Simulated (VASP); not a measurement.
# Driving VASP from ASE on CrTe2, part 4 of 4

Do ASE scripts that read CrTe2 from different structure formats give one answer, and do several routes find one equilibrium volume? All runs use r2SCAN. Left out of this account: 2 further runs (self-consistent run: it stopped with no message; fields: a reference on another mesh). The start is a computed cell from the Materials Project.

VASP 6.6.1; r2SCAN, spin-polarised from a ferromagnetic start (one magnetic atom a cell); plane waves and PAW (Cr_pv, Te).

Still holding for the runs below: The cell holds one magnetic atom, so no antiferromagnetic order fits into it.

So far. Step 3 (Total energy, forces and stress (r2SCAN, through ASE) …): The energy lies +1.43 meV an atom from the first script, on another mesh. Step 4 (Full relaxation (r2SCAN, through ASE)): It ends with a largest force of 0.006 eV/Å and a pressure of 0.01 GPa.

**5. Equation of state by an ASE loop (r2SCAN)**

An ASE loop scales the volume and fits the energies, which gives the bulk modulus from energies alone.

The input, run.py:

```python
import numpy as np
from ase.calculators.vasp import Vasp
from ase.io import read
from ase.eos import EquationOfState
from ase.units import GPa

atoms = read('structure.vasp')

calc = Vasp(
    xc='r2scan',
    pp='PBE',
    prec='Accurate',
    encut=400,
    ediff=1e-06,
    nelm=100,
    ismear=-1,
    sigma=0.05,
    lreal=False,
    algo='Normal',
    lasph=True,
    nbands=21,
    ispin=2,
    lmaxmix=4,
    lorbit=11,
    lwave=False,
    lcharg=False,
    kpar=4,
    isif=2,
    pp_version='64',
    setups={'Cr': '_pv', 'Te': ''},
    kpts=(9, 9, 5),
    gamma=True,
    txt='vasp.out',
    magmom=[3.0, 0.0, 0.0],
)
atoms.calc = calc

cell, volumes, energies = atoms.get_cell(), [], []
for x in [0.94, 0.96, 0.98, 1.0, 1.02, 1.04, 1.06]:
    atoms.set_cell(cell * x ** (1 / 3), scale_atoms=True)
    volumes.append(atoms.get_volume())
    energies.append(atoms.get_potential_energy())
    print(f"{x:.2f}  V = {volumes[-1]:.4f} A^3  E = {energies[-1]:.6f} eV")
v0, e0, b0 = EquationOfState(volumes, energies, eos="birchmurnaghan").fit()
print(f"V0 = {v0:.4f} A^3  E0 = {e0:.6f} eV  B0 = {b0 / GPa:.2f} GPa")
```

The input, structure.vasp:

```
CrTe2
1.0
    3.8632595901      0.0000000000      0.0000000000
   -1.9316297951      3.3456809465      0.0000000000
    0.0000000000      0.0000000000      6.1995532122
Cr Te
1 2
Direct
    0.0000000000      0.0000000000      0.5000000000
    0.3333333300      0.6666666700      0.2521245300
    0.6666666700      0.3333333300      0.7478754700
```

PAW data sets: Cr_pv and Te (PBE family, release 64).

Command:

```sh
$ export ASE_VASP_COMMAND="mpirun -np 4 vasp_std"
$ python run.py
```

What it wrote:

```text
0.94  V = 75.3228 A^3  E = -66.926924 eV
0.96  V = 76.9254 A^3  E = -66.961172 eV
0.98  V = 78.5281 A^3  E = -66.981056 eV
1.00  V = 80.1307 A^3  E = -66.987741 eV
1.02  V = 81.7333 A^3  E = -66.982492 eV
1.04  V = 83.3359 A^3  E = -66.967224 eV
1.06  V = 84.9385 A^3  E = -66.942714 eV
V0 = 80.2097 A^3  E0 = -66.987629 eV  B0 = 57.79 GPa
```

The job ended after 13 min (4 MPI ranks of Intel Xeon 6975P-C (Granite Rapids), shared host; peak memory 1.1 GiB; 44 min of CPU time).

The INCAR that ASE wrote:

```
ENCUT = 400.000000
SIGMA = 0.050000
EDIFF = 1.00e-06
ALGO = Normal
METAGGA = R2SCAN
PREC = Accurate
ISIF = 2
ISMEAR = -1
ISPIN = 2
KPAR = 4
LMAXMIX = 4
LORBIT = 11
NBANDS = 21
NELM = 100
MAGMOM = 1*3.0000 2*0.0000
LASPH = .TRUE.
LCHARG = .FALSE.
LWAVE = .FALSE.
LREAL = .FALSE.
```

ASE turned this into the KPOINTS:

```
KPOINTS created by Atomic Simulation Environment
0
Gamma
9 9 5
0 0 0
```

VASP's own log, vasp.out (the last of its runs):

```text
[banner, memory and clock lines left out]
running    4 mpi-ranks, on    1 nodes
 distrk:  each k-point on    1 cores,    4 groups
 distr:  one band on    1 cores,    1 groups

 POSCAR found type information on POSCAR CrTe
 POSCAR found :  2 types and       3 ions
 [... a notice as in an earlier step ...]

 LDA part: xc-table for (None), standard interpolation
 POSCAR, INCAR and KPOINTS ok, starting setup
 FFT: planning ... GRIDC
 FFT: planning ... GRID_SOFT
 FFT: planning ... GRID
 WAVECAR not read
 WARNING: random wavefunctions but no delay for mixing, default for NELMDL
 entering main loop
       N       E                     dE             d eps       ncg     rms          rms(c)
DAV:   1     0.618542302685E+02    0.61854E+02   -0.10830E+04  4952   0.843E+02
DAV:   2    -0.659145893895E+02   -0.12777E+03   -0.12350E+03  4549   0.219E+02
DAV:   3    -0.721496359610E+02   -0.62350E+01   -0.61519E+01  5079   0.495E+01
DAV:   4    -0.722575546516E+02   -0.10792E+00   -0.10697E+00  5430   0.647E+00
DAV:   5    -0.722607369183E+02   -0.31823E-02   -0.31747E-02  5359   0.108E+00    0.151E+01
DAV:   6    -0.752046822995E+02   -0.29439E+01   -0.10703E+02  4910   0.568E+01    0.740E+02
DAV:   7    -0.759247494797E+02   -0.72007E+00   -0.24709E+00  4601   0.959E+00    0.737E+02
DAV:   8    -0.758797370537E+02    0.45012E-01   -0.27385E-02  5184   0.134E+00    0.737E+02
DAV:   9    -0.735350733255E+02    0.23447E+01   -0.86820E+00  4453   0.554E+00    0.347E+01
DAV:  10    -0.661410663939E+02    0.73940E+01   -0.63672E+01  4649   0.501E+01    0.108E+01
DAV:  11    -0.664679446707E+02   -0.32688E+00   -0.25471E+00  4460   0.867E+00    0.987E+00
DAV:  12    -0.667619658923E+02   -0.29402E+00   -0.45742E-01  5124   0.376E+00    0.101E+01
DAV:  13    -0.669035461793E+02   -0.14158E+00   -0.24918E-01  4974   0.253E+00    0.111E+01
DAV:  14    -0.669406244868E+02   -0.37078E-01   -0.91577E-02  5051   0.141E+00    0.125E+01
DAV:  15    -0.669457843143E+02   -0.51598E-02   -0.36766E-02  5145   0.106E+00    0.142E+01
DAV:  16    -0.669424513053E+02    0.33330E-02   -0.47661E-03  4956   0.546E-01    0.150E+01
DAV:  17    -0.669381414661E+02    0.43098E-02   -0.34267E-03  5031   0.342E-01    0.160E+01
DAV:  18    -0.669286012646E+02    0.95402E-02   -0.26471E-03  4529   0.339E-01    0.188E+01
DAV:  19    -0.669427928164E+02   -0.14192E-01   -0.78868E-03  4430   0.690E-01    0.118E+01
DAV:  20    -0.669420293264E+02    0.76349E-03   -0.95464E-04  4819   0.199E-01    0.115E+01
DAV:  21    -0.669418605401E+02    0.16879E-03   -0.18638E-03  4525   0.324E-01    0.803E+00
DAV:  22    -0.669426499322E+02   -0.78939E-03   -0.26249E-04  4921   0.105E-01    0.711E+00
DAV:  23    -0.669427489624E+02   -0.99030E-04   -0.51860E-05  5093   0.445E-02    0.702E+00
DAV:  24    -0.669438674474E+02   -0.11185E-02   -0.62999E-05  5102   0.698E-02    0.601E+00
DAV:  25    -0.669466561364E+02   -0.27887E-02   -0.22183E-04  5213   0.114E-01    0.502E+00
DAV:  26    -0.669474595432E+02   -0.80341E-03   -0.91439E-05  4912   0.472E-02    0.480E+00
DAV:  27    -0.669474910562E+02   -0.31513E-04   -0.17288E-06  4045   0.735E-03    0.480E+00
DAV:  28    -0.669486523791E+02   -0.11613E-02   -0.33390E-04  4843   0.721E-02    0.426E+00
DAV:  29    -0.669484665965E+02    0.18578E-03   -0.14134E-03  4877   0.199E-01    0.938E-01
DAV:  30    -0.669484145614E+02    0.52035E-04   -0.12227E-04  4877   0.826E-02    0.699E-01
DAV:  31    -0.669484179026E+02   -0.33413E-05   -0.15717E-05  5421   0.288E-02    0.484E-01
DAV:  32    -0.669484632666E+02   -0.45364E-04   -0.29146E-05  4763   0.353E-02    0.571E-01
DAV:  33    -0.669484528160E+02    0.10451E-04   -0.56282E-06  4520   0.164E-02    0.259E-01
DAV:  34    -0.669484580806E+02   -0.52646E-05   -0.26494E-06  4165   0.113E-02    0.206E-01
DAV:  35    -0.669484467739E+02    0.11307E-04   -0.29954E-06  3857   0.100E-02    0.696E-02
DAV:  36    -0.669484507839E+02   -0.40100E-05   -0.26806E-07  2450   0.351E-03    0.358E-02
DAV:  37    -0.669484481458E+02    0.26381E-05   -0.11897E-07  2145   0.269E-03    0.113E-02
DAV:  38    -0.669484496917E+02   -0.15459E-05   -0.35020E-08  2130   0.152E-03    0.543E-03
DAV:  39    -0.669484491128E+02    0.57892E-06   -0.21587E-08  2130   0.993E-04
   1 F= -.66948449E+02 E0= -.66942714E+02  d E =-.114696E-01  mag=     2.5091
```

Parts of OUTCAR (step 5):

```text
   ENCUT  =  400.0 eV  29.40 Ry    5.42 a.u.   6.42  6.42 10.31*2*pi/ulx,y,z

   NELECT =      24.0000    total number of electrons

 E-fermi :   5.1388

 spin component 1
 k-point     1 :       0.0000    0.0000    0.0000
  band No.  band energies     occupation
    ...
      7       2.8395      1.00000
      8       2.8396      1.00000
      9       3.8183      1.00000
     10       3.8183      1.00000
     11       4.0035      1.00000
     12       6.3346      0.00000
     13       6.3346      0.00000
     14       6.6626      0.00000
     15       7.2791      0.00000
     16       7.7353      0.00000
    ...

 k-point     2 :       0.1111   -0.0000    0.0000
  band No.  band energies     occupation
    ...
      7       2.6839      1.00000
      8       2.8939      1.00000
      9       3.7164      1.00000
     10       3.7397      1.00000
     11       3.9526      1.00000
     12       5.5595      0.00022
     13       6.0725      0.00000
     14       6.4128      0.00000
     15       7.2826      0.00000
     16       7.4779      0.00000
    ...

  Total       -1.6612939     -1.6612939     -1.5849019      0.0000000      0.0000000      0.0000000
  in kB      -31.3366372    -31.3366372    -29.8956695      0.0000000      0.0000000      0.0000000
  external PRESSURE =     -30.8563147 kB  Pullay stress =       0.0000000 kB

 POSITION                                       TOTAL-FORCE (eV/Angst)
 -----------------------------------------------------------------------------------
      0.00000      0.00000      3.16057        -0.000000      0.000000      0.000000
     -0.00000      2.27420      1.59372        -0.000000      0.000000      0.391481
      1.96951      1.13710      4.72743         0.000000      0.000000     -0.391481
 -----------------------------------------------------------------------------------
    total drift:                                0.000000     -0.000000      0.000000

  FREE ENERGIE OF THE ION-ELECTRON SYSTEM (eV)
  ---------------------------------------------------
  free  energy   TOTEN  =       -66.9484491128 eV

  energy  without entropy=      -66.9369794876  energy(sigma->0) =      -66.94271430

 magnetization (x)
# of ion       s       p       d       tot
------------------------------------------
    1        0.090   0.030   3.050   3.171
    2       -0.012  -0.280   0.006  -0.286
    3       -0.012  -0.280   0.006  -0.286
--------------------------------------------------
tot          0.066  -0.529   3.061   2.598

[... 2 parts as in an earlier step ...]

[... 19 further parts left out ...]
```

Numbers from this step:

| Quantity | Value |
| --- | --- |
| bulk modulus | 57.79 GPa |
| equilibrium volume of the fit | 26.74 Å³/atom |

The fitted volume lies +0.33 % from the relaxed one.

**6. Relaxation driven by ASE (r2SCAN)**

Here ASE drives the relaxation and calls VASP for forces and stress at each step.

The input, run.py:

```python
import numpy as np
from ase.calculators.vasp import Vasp
from ase import Atoms
from ase.optimize import BFGS
from ase.filters import FrechetCellFilter

atoms = Atoms(['Cr', 'Te', 'Te'],
              cell=[[3.86325959, 0.0, 0.0], [-1.9316298, 3.34568095, 0.0], [0.0, 0.0, 6.19955321]],
              scaled_positions=[[0.0, 0.0, 0.5], [0.33333333, 0.66666667, 0.25212453], [0.66666667, 0.33333333, 0.74787547]],
              pbc=True)

calc = Vasp(
    xc='r2scan',
    pp='PBE',
    prec='Accurate',
    encut=400,
    ediff=1e-06,
    nelm=100,
    ismear=-1,
    sigma=0.05,
    lreal=False,
    algo='Normal',
    lasph=True,
    nbands=21,
    ispin=2,
    lmaxmix=4,
    lorbit=11,
    lwave=False,
    lcharg=False,
    kpar=4,
    isif=2,
    pp_version='64',
    setups={'Cr': '_pv', 'Te': ''},
    kpts=(9, 9, 5),
    gamma=True,
    txt='vasp.out',
    magmom=[3.0, 0.0, 0.0],
)
atoms.calc = calc

BFGS(FrechetCellFilter(atoms)).run(fmax=0.02, steps=30)
print("cell (A, degrees):", np.round(atoms.cell.cellpar(), 4))
print("volume (A^3):", round(atoms.get_volume(), 4))
print("energy (eV):", round(atoms.get_potential_energy(), 6))
print("Fermi level (eV):", round(calc.get_fermi_level(), 4))
print("forces (eV/A):")
print(np.round(atoms.get_forces(), 4))
print("stress (GPa, Voigt, tension positive):", np.round(atoms.get_stress() * 160.21766, 3))
print("magnetic moment (muB):", round(atoms.get_magnetic_moment(), 3))
```

What it wrote:

```text
Step     Time          Energy          fmax
BFGS:    0 --:--:--      -66.992854        0.047612
BFGS:    1 --:--:--      -66.992858        0.040941
BFGS:    2 --:--:--      -66.992770        0.011987
cell (A, degrees): [  3.8617   3.8617   6.1915  90.      90.     120.    ]
volume (A^3): 79.9631
energy (eV): -66.987684
Fermi level (eV): 5.8711
forces (eV/A):
[[-0.      0.      0.    ]
 [ 0.      0.     -0.0018]
 [-0.      0.      0.0018]]
stress (GPa, Voigt, tension positive): [-0.064 -0.064  0.072 -0.     0.     0.   ]
magnetic moment (muB): 2.5
```

It took 4 min on 4 MPI ranks; peak memory 1 GiB.

ASE turned this into the INCAR:

```
ENCUT = 400.000000
SIGMA = 0.050000
EDIFF = 1.00e-06
ALGO = Normal
METAGGA = R2SCAN
PREC = Accurate
ISIF = 2
ISMEAR = -1
ISPIN = 2
KPAR = 4
LMAXMIX = 4
LORBIT = 11
NBANDS = 21
NELM = 100
MAGMOM = 1*3.0000 2*0.0000
LASPH = .TRUE.
LCHARG = .FALSE.
LWAVE = .FALSE.
LREAL = .FALSE.
```

ASE turned this into the KPOINTS:

```
KPOINTS created by Atomic Simulation Environment
0
Gamma
9 9 5
0 0 0
```

vasp.out (the last of its runs):

```text
[... set-up lines as in an earlier step ...]
 entering main loop
       N       E                     dE             d eps       ncg     rms          rms(c)
DAV:   1     0.679885849163E+02    0.67989E+02   -0.10912E+04  4936   0.850E+02
DAV:   2    -0.656057669228E+02   -0.13359E+03   -0.12910E+03  4522   0.225E+02
DAV:   3    -0.719639426388E+02   -0.63582E+01   -0.62660E+01  5078   0.509E+01
DAV:   4    -0.720737069702E+02   -0.10976E+00   -0.10870E+00  5499   0.663E+00
DAV:   5    -0.720771515654E+02   -0.34446E-02   -0.34391E-02  5313   0.115E+00    0.151E+01
DAV:   6    -0.728130216088E+02   -0.73587E+00   -0.83351E+01  4918   0.545E+01    0.727E+02
DAV:   7    -0.735070421091E+02   -0.69402E+00   -0.19594E+00  4580   0.891E+00    0.656E+02
DAV:   8    -0.668176708295E+02    0.66894E+01   -0.56658E+01  4651   0.395E+01    0.827E+00
DAV:   9    -0.669556165574E+02   -0.13795E+00   -0.17303E+00  4732   0.811E+00    0.363E+00
DAV:  10    -0.669826715039E+02   -0.27055E-01   -0.16751E-01  4750   0.279E+00    0.209E+00
DAV:  11    -0.669906046953E+02   -0.79332E-02   -0.31855E-02  4810   0.906E-01    0.130E+00
DAV:  12    -0.669923324089E+02   -0.17277E-02   -0.40537E-03  4755   0.357E-01    0.102E+00
DAV:  13    -0.669926924540E+02   -0.36005E-03   -0.41851E-04  5078   0.147E-01    0.908E-01
DAV:  14    -0.669927777882E+02   -0.85334E-04   -0.24425E-04  4981   0.707E-02    0.875E-01
DAV:  15    -0.669927739013E+02    0.38869E-05   -0.87416E-05  4876   0.502E-02    0.847E-01
DAV:  16    -0.669927762542E+02   -0.23529E-05   -0.67659E-06  4777   0.165E-02    0.827E-01
DAV:  17    -0.669927728284E+02    0.34258E-05   -0.77127E-07  3010   0.642E-03    0.801E-01
DAV:  18    -0.669927699275E+02    0.29009E-05   -0.41199E-07  2355   0.512E-03    0.771E-01
DAV:  19    -0.669927703600E+02   -0.43245E-06   -0.35838E-08  2210   0.145E-03
   1 F= -.66992770E+02 E0= -.66987684E+02  d E =-.101726E-01  mag=     2.5004
```

From OUTCAR (step 6):

```text
   ENCUT  =  400.0 eV  29.40 Ry    5.42 a.u.   6.30  6.30 10.10*2*pi/ulx,y,z

   NELECT =      24.0000    total number of electrons

 E-fermi :   5.8711

 spin component 1
 k-point     1 :       0.0000    0.0000    0.0000
  band No.  band energies     occupation
    ...
      7       3.3759      1.00000
      8       3.3759      1.00000
      9       4.4848      1.00000
     10       4.4848      1.00000
     11       4.6949      1.00000
     12       7.1324      0.00000
     13       7.1325      0.00000
     14       7.4997      0.00000
     15       7.9983      0.00000
     16       8.6441      0.00000
    ...

 k-point     2 :       0.1111    0.0000    0.0000
  band No.  band energies     occupation
    ...
      7       3.1988      1.00000
      8       3.4345      1.00000
      9       4.3681      1.00000
     10       4.3967      1.00000
     11       4.6404      1.00000
     12       6.3200      0.00013
     13       6.8492      0.00000
     14       7.2387      0.00000
     15       8.0021      0.00000
     16       8.3571      0.00000
    ...

  Total        0.0319528      0.0319528     -0.0359603     -0.0000000      0.0000000     -0.0000000
  in kB        0.6402211      0.6402211     -0.7205170     -0.0000000      0.0000000     -0.0000000
  external PRESSURE =       0.1866418 kB  Pullay stress =       0.0000000 kB

 POSITION                                       TOTAL-FORCE (eV/Angst)
 -----------------------------------------------------------------------------------
      0.00000      0.00000      3.09577        -0.000000      0.000000      0.000000
     -0.00000      2.22956      1.56367         0.000000      0.000000     -0.001787
      1.93086      1.11478      4.62787        -0.000000      0.000000      0.001787
 -----------------------------------------------------------------------------------
    total drift:                               -0.000000     -0.000000     -0.000000

  FREE ENERGIE OF THE ION-ELECTRON SYSTEM (eV)
  ---------------------------------------------------
  free  energy   TOTEN  =       -66.9927703600 eV

  energy  without entropy=      -66.9825977137  energy(sigma->0) =      -66.98768404

 magnetization (x)
# of ion       s       p       d       tot
------------------------------------------
    1        0.087   0.032   2.951   3.069
    2       -0.011  -0.252   0.006  -0.257
    3       -0.011  -0.252   0.006  -0.257
--------------------------------------------------
tot          0.065  -0.473   2.964   2.556

[... 4 parts as in an earlier step ...]

[... 17 further parts left out ...]
```

This step gave:

```yaml
optimizer_steps: 2
volume_after_bfgs: 26.65 Å³/atom
```

**7. The runs together**

| run | atoms | mesh | energy (eV/atom) | pressure (GPa) |
| --- | --- | --- | --- | --- |
| ASE, structure read from a POSCAR | 3 | 9×9×5 | -22.32925 | -0.165 |
| ASE, structure read from a CIF with its space group | 3 | 6×6×3 | -22.32781 | -0.068 |

**8. Outcome**

| Property | Result |
| --- | --- |
| energy, ASE, structure read from a POSCAR | -22.32925 eV/atom |
| energy, ASE, structure read from a CIF with its space group | -22.32781 eV/atom |
| volume from VASP's own relaxation | 26.65 Å³/atom |
| volume from the fit of the ASE volume loop | 26.74 Å³/atom |
| volume from BFGS in ASE | 26.65 Å³/atom |

**Reading.** With the structure read from a CIF with its space group, ASE's run differs from the first script by +1.4 meV an atom, which comes from its other mesh. The routes to the equilibrium volume agree within 0.33 %. VASP's relaxation keeps the plane waves of its start, while ASE starts VASP afresh at each cell, and a loop at fixed shape can't relax anything but the volume. The k-sampling is coarse for a metal, so the Fermi level, moments, pressures and the shape of the cell carry errors. Only the typed magnetic starts were tried, so the magnetic ground state may differ and with it the other results. The bonds form layers, and without a dispersion term the spacing between them, and what depends on it, is unreliable.

[Lines on the potential files, build, host, timing and source positions are cut from VASP's logs without a mark.]

[Logs are printed without paths, hosts, clocks, repeated set-up lines and the standing remarks that a program may print on its own settings, such as how far it seeks lower states.]

[Hosts, paths, dates, database ids (printed as entryN), source tags and the programs' standing remarks are cut or masked in the printed files.]

[A measured line is paired with the nearest computed mode of its activity, which favours agreement.]

[In band tables of VASP the shares of atoms and orbitals are scaled to a sum of 1 inside the atoms' spheres.]
